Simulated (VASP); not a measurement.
# NbAu2 (P6/mmm) in VASP: single point with PBEsol

Aim: the single point of NbAu2 with PBEsol.

Everything below comes from runs of VASP 6.6.1. Logs are shortened: lines on timing, memory, paths and dates and some standing lists are left out, and cuts for length are marked.

### 1 The cell of the first run

Symmetry: P6/mmm, No. 191, hexagonal system. Conventional cell: a = 4.610 Å, b = 4.610 Å, c = 2.720 Å, α = 90.00°, β = 90.00°, γ = 120.00°. Within 3.6 Å of Nb (site symmetry 6/mmm) lie 2 Nb at 2.72 Å and 12 Au at 2.99 Å. Within 3.5 Å of Au (site symmetry -6m2) lie 5 Au at 2.66 to 2.72 Å and 6 Nb at 2.99 Å.

### 2 Single point, PBEsol

INCAR reads:

```
ALGO = Normal
EDIFF = 1E-6
ENCUT = 500
GGA = PS
GGA_COMPAT = F
ISIF = 2
ISMEAR = 0
LASPH = T
LCHARG = F
LREAL = F
LWAVE = F
NBANDS = 24
NELM = 120
PREC = Accurate
SIGMA = 0.05
```

KPOINTS reads:

```
k-points
0
Gamma
  12 12 14
```

POSCAR reads:

```
NbAu2
1.0
    4.6100000000      0.0000000000      0.0000000000
   -2.3050000000      3.9923771100      0.0000000000
    0.0000000000      0.0000000000      2.7200000000
Nb Au
1 2
Direct
    0.0000000000      0.0000000000      0.0000000000
    0.3333333300      0.6666666700      0.5000000000
    0.6666666700      0.3333333300      0.5000000000
```

Potentials or basis: VASP PAW PBE potentials, release 64 (Nb_sv, Au).

The run is started by

```console
cat potpaw_PBE.64/Nb_sv/POTCAR potpaw_PBE.64/Au/POTCAR > POTCAR
mpirun -np 1 vasp_std > vasp.out
```

OUTCAR:

```text
EDIFF = 1E-6
   ENCUT = 500
   GGA = PS
   ISIF = 2
   ISMEAR = 0
   LASPH = T
   LREAL = F
   NELM = 120
   PREC = Accurate

 ion  position               nearest neighbor table
   1  0.000  0.000  0.000-   2 2.99   3 2.99   2 2.99   3 2.99   2 2.99   2 2.99   3 2.99   3 2.99
                             3 2.99   3 2.99   2 2.99   2 2.99
   2  0.333  0.667  0.500-   3 2.66   3 2.66   3 2.66   1 2.99   1 2.99   1 2.99   1 2.99   1 2.99
                             1 2.99
   3  0.667  0.333  0.500-   2 2.66   2 2.66   2 2.66   1 2.99   1 2.99   1 2.99   1 2.99   1 2.99
                             1 2.99

  LATTYP: Found a hexagonal cell.
 ALAT       =     4.6100000000
 C/A-ratio  =     0.5900216920

  Lattice vectors:

 A1 = (   4.6100000000,   0.0000000000,   0.0000000000)
 A2 = (  -2.3050000000,   3.9923771100,   0.0000000000)
 A3 = (   0.0000000000,   0.0000000000,   2.7200000000)

Analysis of symmetry for initial positions (statically):
=====================================================================
 Subroutine PRICEL returns:
 Original cell was already a primitive cell.

 Routine SETGRP: Setting up the symmetry group for a
 hexagonal supercell.

 Subroutine GETGRP returns: Found 24 space group operations
 (whereof 24 operations were pure point group operations)
 out of a pool of 24 trial point group operations.

The static configuration has the point symmetry D_6h.

Analysis of symmetry for dynamics (positions and initial velocities):
=====================================================================
 Subroutine PRICEL returns:
 Original cell was already a primitive cell.

 Routine SETGRP: Setting up the symmetry group for a
 hexagonal supercell.

 Subroutine GETGRP returns: Found 24 space group operations
 (whereof 24 operations were pure point group operations)
 out of a pool of 24 trial point group operations.

The dynamic configuration has the point symmetry D_6h.

 Subroutine INISYM returns: Found 24 space group operations
 (whereof 24 operations are pure point group operations),
 and found     1 'primitive' translations

----------------------------------------------------------------------------------------

                                     Primitive cell

  volume of cell :      50.0612

  direct lattice vectors                    reciprocal lattice vectors
     4.610000000  0.000000000  0.000000000     0.216919740  0.125238670  0.000000000
    -2.305000000  3.992377110  0.000000000     0.000000000  0.250477340  0.000000000
     0.000000000  0.000000000  2.720000000     0.000000000  0.000000000  0.367647059

  length of vectors
     4.610000000  4.609999999  2.720000000     0.250477340  0.250477340  0.367647059

  position of ions in fractional coordinates (direct lattice)
     0.000000000  0.000000000  0.000000000
     0.333333330  0.666666670  0.500000000
     0.666666670  0.333333330  0.500000000

  ion indices of the primitive-cell ions
   primitive index   ion index
                 1           1
                 2           2
                 3           3

----------------------------------------------------------------------------------------

 KPOINTS: k-points

Automatic generation of k-mesh.
 Grid dimensions read from file:
 generate k-points for:   12   12   14

 Generating k-lattice:

  Cartesian coordinates                     Fractional coordinates (reciprocal lattice)
     0.018076645  0.010436556  0.000000000     0.083333333 -0.000000000  0.000000000
     0.000000000  0.020873112  0.000000000     0.000000000  0.083333333  0.000000000
     0.000000000  0.000000000  0.026260504     0.000000000  0.000000000  0.071428571

  Length of vectors
     0.020873112  0.020873112  0.026260504

  Shift w.r.t. Gamma in fractional coordinates (k-lattice)
     0.000000000  0.000000000  0.000000000

 Subroutine IBZKPT returns following result:
 ===========================================

 Found    152 irreducible k-points:

 Following reciprocal coordinates:
            Coordinates               Weight
  0.000000  0.000000  0.000000      1.000000
  0.083333  0.000000  0.000000      6.000000
  0.166667  0.000000  0.000000      6.000000
  0.250000  0.000000  0.000000      6.000000
  0.333333  0.000000  0.000000      6.000000
  0.416667  0.000000  0.000000      6.000000
[... 16 lines left out ...]
  0.250000  0.000000  0.071429     12.000000
  0.333333  0.000000  0.071429     12.000000
 [... further k-points ...]
   k-points           NKPTS =    152   k-points in BZ     NKDIM =    152   number of bands    NBANDS=     24
   number of dos      NEDOS =    301   number of ions     NIONS =      3
   total plane-waves  NPLWV =  25920
   dimension x,y,z NGX =    36 NGY =   36 NGZ =   20
   dimension x,y,z NGXF=    72 NGYF=   72 NGZF=   40
   ions per type =               1   2
   NGX,Y,Z   is equivalent  to a cutoff of  12.98, 12.98, 12.22 a.u.
   NGXF,Y,Z  is equivalent  to a cutoff of  25.96, 25.96, 24.45 a.u.
 SYSTEM =  unknown system
   PREC   = accura    normal or accurate (medium, high low for compatibility)
   ISTART =      0    job   : 0-new  1-cont  2-samecut
   ICHARG =      2    charge: 1-file 2-atom 10-const
   ISPIN  =      1    spin polarized calculation?
   LNONCOLLINEAR =      F non collinear calculations
   LSORBIT =      F    spin-orbit coupling
   LASPH  =      T    aspherical Exc in radial PAW
   ENCUT  =  500.0 eV  36.75 Ry    6.06 a.u.   8.41  8.41  4.96*2*pi/ulx,y,z
   NELM   =    120;   NELMIN=  2; NELMDL= -5     # of ELM steps
   EDIFF  = 0.1E-05   stopping-criterion for ELM
   LREAL  =      F    real-space projection
   EDIFFG = 0.1E-04   stopping-criterion for IOM
   NSW    =      0    number of steps for IOM
   IBRION =     -1    ionic relax: 0-MD 1-quasi-New 2-CG
   NFREE  =      0    steps in history (QN), initial steepest desc. (CG)
   ISIF   =      2    stress and relaxation
   ISYM   =      2    0-nonsym 1-usesym 2-fastsym
   POTIM  = 0.5000    time-step for ionic-motion
   TEBEG  =    0.0;   TEEND  =   0.0 temperature during run
   PSTRESS=    0.0 pullay stress
   NELECT =      35.0000    total number of electrons
   NUPDOWN=      -1.0000    fix difference up-down
   EMIN   =  10.00;   EMAX   =-10.00  energy-range for DOS
   EFERMI =   0.00;   METHOD = LEGACY
   ISMEAR =     0;   SIGMA  =   0.05  broadening in eV -4-tet -1-fermi 0-gaus
   EFERMI_NEDOS =   21; number of points for ismear=-14 and -15
   IALGO  =     38    algorithm
   IMIX   =      4    mixing-type and parameters
     AMIX     =   0.40;   BMIX     =  1.00
     AMIX_MAG =   1.60;   BMIX_MAG =  1.00
  volume/ion in A,a.u.               =      16.69       112.61
  Fermi-wavevector in a.u.,A,eV,Ry     =   1.452994  2.745760 28.724491  2.111191
  Thomas-Fermi vector in A             =   2.570311
   LORBIT       =      0    0 simple, 1 ext, 2 COOP (PROOUT), +10 PAW based schemes
   GGA     = PS    functional components
   LHFCALC =     F    Hartree Fock is set to
   AEXX    =    0.0000 exact exchange contribution
   IVDW    =     0    specifies the selected vdW correction
   LEPSILON=     F    determine dielectric tensor
   LRPA    =     F    only Hartree local field effects (RPA)
 non-spin polarized calculation
 Gauss-broadening in eV      SIGMA  =   0.05
  energy-cutoff  :      500.00
  volume of cell :       50.06
 maximum number of plane-waves:      1294
 NGX is ok and might be reduce to    36
   NGX = 17   NGY = 17   NGZ =  9

 number of electron      34.9999994 magnetization

 Free energy of the ion-electron system (eV)
  ---------------------------------------------------
  ext. energy  EPLUGINS =         0.00000000
  ---------------------------------------------------
  free energy    TOTEN  =       -19.40349650 eV

  energy without entropy =      -19.40254844  energy(sigma->0) =      -19.40302247

 E-fermi :  11.2551     XC(G=0): -13.0382

 val. band max:       11.1789887980   @ k =   0.0833   0.0000   0.5000
 cond. band min:      11.2637297717   @ k =   0.0833   0.0000   0.4286
 fundamental gap:      0.0847409737
 Fermi energy:        11.2551415845

 k-point     1 :       0.0000    0.0000    0.0000
  band No.  band energies     occupation
      1     -44.1866      2.00000
      2     -20.3669      2.00000
      3     -20.3669      2.00000
      4     -19.3110      2.00000
      5       1.3138      2.00000
      6       3.8086      2.00000
[... 16 lines left out ...]
     23      17.3777      0.00000
     24      18.8051      0.00000

 k-point     2 :       0.0833    0.0000    0.0000
  band No.  band energies     occupation
      1     -44.1866      2.00000
      2     -20.3678      2.00000
      3     -20.3669      2.00000
      4     -19.3110      2.00000
      5       1.3991      2.00000
      6       3.8349      2.00000
[... 16 lines left out ...]
     23      16.6742      0.00000
     24      19.0217      0.00000

 k-point     3 :       0.1667    0.0000    0.0000
  band No.  band energies     occupation
      1     -44.1864      2.00000
      2     -20.3703      2.00000
      3     -20.3669      2.00000
      4     -19.3111      2.00000
      5       1.6465      2.00000
      6       3.9124      2.00000
[... 16 lines left out ...]
     23      15.5643      0.00000
     24      19.2619      0.00000

 k-point     4 :       0.2500    0.0000    0.0000
  band No.  band energies     occupation
      1     -44.1863      2.00000
      2     -20.3737      2.00000
      3     -20.3668      2.00000
      4     -19.3113      2.00000
      5       2.0278      2.00000
      6       4.0359      2.00000
[... 16 lines left out ...]
     23      15.8150      0.00000
     24      19.7110      0.00000

 k-point     5 :       0.3333    0.0000    0.0000
  band No.  band energies     occupation
      1     -44.1861      2.00000
      2     -20.3769      2.00000
      3     -20.3667      2.00000
      4     -19.3115      2.00000
      5       2.4896      2.00000
      6       3.8281      2.00000
[... 16 lines left out ...]
     23      16.5199      0.00000
     24      20.4493      0.00000

 k-point     6 :       0.4167    0.0000    0.0000
  band No.  band energies     occupation
      1     -44.1860      2.00000
      2     -20.3793      2.00000
      3     -20.3667      2.00000
      4     -19.3116      2.00000
      5       2.9423      2.00000
      6       3.5735      2.00000
[... 16 lines left out ...]
     23      16.9902      0.00000
     24      21.4317      0.00000
[... 379 lines left out ...]
 k-point    21 :       0.0833    0.0000    0.0714
  band No.  band energies     occupation
      1     -44.1780      2.00000
      2     -20.3595      2.00000
      3     -20.3587      2.00000
      4     -19.3839      2.00000
      5       1.5385      2.00000
      6       3.9433      2.00000
[... 16 lines left out ...]
     23      16.9540      0.00000
     24      18.9844      0.00000

 k-point    22 :       0.1667    0.0000    0.0714
  band No.  band energies     occupation
      1     -44.1779      2.00000
      2     -20.3619      2.00000
      3     -20.3586      2.00000
      4     -19.3839      2.00000
      5       1.7835      2.00000
      6       4.0157      2.00000
[... 16 lines left out ...]
     23      15.9087      0.00000
     24      19.2435      0.00000

 k-point    23 :       0.2500    0.0000    0.0714
  band No.  band energies     occupation
      1     -44.1777      2.00000
      2     -20.3652      2.00000
      3     -20.3586      2.00000
      4     -19.3840      2.00000
      5       2.1623      2.00000
      6       4.1266      2.00000
[... 16 lines left out ...]
     23      15.9149      0.00000
     24      19.7347      0.00000

 k-point    24 :       0.3333    0.0000    0.0714
  band No.  band energies     occupation
      1     -44.1776      2.00000
      2     -20.3683      2.00000
      3     -20.3586      2.00000
      4     -19.3841      2.00000
      5       2.6238      2.00000
      6       3.9300      2.00000
[... 16 lines left out ...]
     23      16.5699      0.00000
     24      20.5334      0.00000

 [... further k-points ...]

------------------------ aborting loop because EDIFF is reached ----------------------------------------

  FORCE on cell =-STRESS in cart. coord.  units (eV):
  Direction    XX          YY          ZZ          XY          YZ          ZX
  --------------------------------------------------------------------------------------
  -------------------------------------------------------------------------------------
  Total        0.3577563      0.3577563      0.5262975      0.0000000     -0.0000000      0.0000000
  in kB       11.4497642     11.4497642     16.8438151      0.0000000     -0.0000000      0.0000000
  external PRESSURE =      13.2477811 kB  Pullay stress =       0.0000000 kB

 VOLUME and BASIS-vectors are now :
 -----------------------------------------------------------------------------
  energy-cutoff  :      500.00
  volume of cell :       50.06
      direct lattice vectors                 reciprocal lattice vectors
     4.610000000  0.000000000  0.000000000     0.216919740  0.125238670  0.000000000
    -2.305000000  3.992377110  0.000000000     0.000000000  0.250477340  0.000000000
     0.000000000  0.000000000  2.720000000     0.000000000  0.000000000  0.367647059

 POSITION                                       TOTAL-FORCE (eV/Angst)
 -----------------------------------------------------------------------------------
      0.00000      0.00000      0.00000         0.000000      0.000000      0.000000
     -0.00000      2.66158      1.36000        -0.000000      0.000000      0.000000
      2.30500      1.33079      1.36000         0.000000     -0.000000      0.000000
 -----------------------------------------------------------------------------------
    total drift:                               -0.000000      0.000000      0.000000

  FREE ENERGIE OF THE ION-ELECTRON SYSTEM (eV)
  ---------------------------------------------------
  free  energy   TOTEN  =       -19.4034965045 eV

  energy  without entropy=      -19.4025484433  energy(sigma->0) =      -19.40302247
```

It took 1.7 min on 1 thread of Intel Xeon (Emerald Rapids), shared host; peak memory 0.29 GiB.

Results:

| Quantity | Value |
| --- | --- |
| Free energy | -19.4035 eV |
| Pressure | 1.3 GPa |
| Band gap on the k mesh | zero (an odd number of electrons rules out a gap without spin polarisation) |

Levels at points of the mesh, in eV from the Fermi level:
| k point | band 14 | band 15 | band 16 | band 17 | band 18 | band 19 | band 20 | band 21 | band 22 | band 23 |
| --- | --- | --- | --- | --- | --- | --- | --- | --- | --- | --- |
| (0.00, 0.00, 0.00) | -3.34 | -3.34 | -2.32 | -2.20 | -2.20 | 2.83 | 2.92 | 2.92 | 6.12 | 6.12 |
| (0.50, 0.00, 0.00) | -3.52 | -3.07 | -2.82 | -2.19 | -0.72 | 0.62 | 0.76 | 2.58 | 2.99 | 5.89 |
| (0.00, 0.00, 0.50) | -3.48 | -1.82 | 0.21 | 0.21 | 0.47 | 1.76 | 1.76 | 5.59 | 6.17 | 6.17 |
| (0.50, 0.00, 0.50) | -3.14 | -2.42 | -0.98 | -0.95 | 0.44 | 0.96 | 1.32 | 2.71 | 4.52 | 6.53 |

Caveat: the PAW data sets were made with another functional, which shifts forces and pressure a little; spin-orbit coupling is left out, which moves the levels of the heavy elements.

The gap in the log of VASP goes by the Fermi energy; the results here count the filled bands.